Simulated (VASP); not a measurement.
The system is LiMg3.

```
Li Mg
1.0
    -2.44870    2.44870    4.56978
     2.44870   -2.44870    4.56978
     2.44870    2.44870   -4.56978
Li Mg
1 3
Direct
  0.00617 0.91476 0.97138
  0.49794 0.52841 0.00954
  0.24794 0.77841 0.50954
  0.74794 0.27841 0.50954
```

The cell comes from a database or a generator and needn't be the stable form of this composition.

The cell isn't the ideal one: volume scaled by 1.25.

```yaml
Program: VASP 6.6.1
Task: relaxation of the atoms
Functional: LDA
Potentials_or_basis: VASP PAW LDA potentials, release 64 (Li_sv, Mg)
Cutoff: 520 eV
k_mesh: 7 × 7 × 8
Occupations: methfessel-paxton, width 0.01 eV
Spin: no spin polarisation
```

At the start: pressure -4.9 GPa; volume 27.40 Å³/atom.

Question: Where does the relaxation end?

Answer: Over 12 steps the energy falls by 28.3 meV/atom; space group Fmm2 (No. 42, to 0.05 Å).

Step by step:
```
step  energy change (eV)  largest force (eV/Å)  pressure (GPa)
   1              0.0000                0.4858           -4.95
   2             -0.0056                0.4681           -4.97
   3             -0.0200                0.4186           -5.02
   4             -0.0393                0.3336           -5.09
   5             -0.0429                0.2574           -5.06
   6             -0.0467                0.2537           -5.10
   7             -0.0595                0.2281           -5.17
   8             -0.0876                0.1584           -5.31
   9             -0.1055                0.1088           -5.40
  10             -0.1126                0.0389           -5.43
  11             -0.1126                0.0330           -5.43
  12             -0.1134                0.0156           -5.44
```

Final structure:
```
Li Mg
1.0
    -2.44870    2.44870    4.56978
     2.44870   -2.44870    4.56978
     2.44870    2.44870   -4.56978
Li Mg
1 3
Direct
  0.00617 0.91476 0.97138
  0.50997 0.40918 0.97135
  0.25949 0.66191 0.47249
  0.75922 0.16176 0.47255
```

Caveat: the cutoff is under 1.25 times the usual one of these potentials, so pressure, stress and relaxed cells hold a basis-set (Pulay) error.

Timing: the LDA relaxation behind this (4 atoms in its input) took 13 min of wall time on one MPI rank of Intel Xeon 6975P-C (Granite Rapids). Launch command: `mpirun -np 1 vasp_std > vasp.out`. The host was shared with other jobs, which can slow a run.
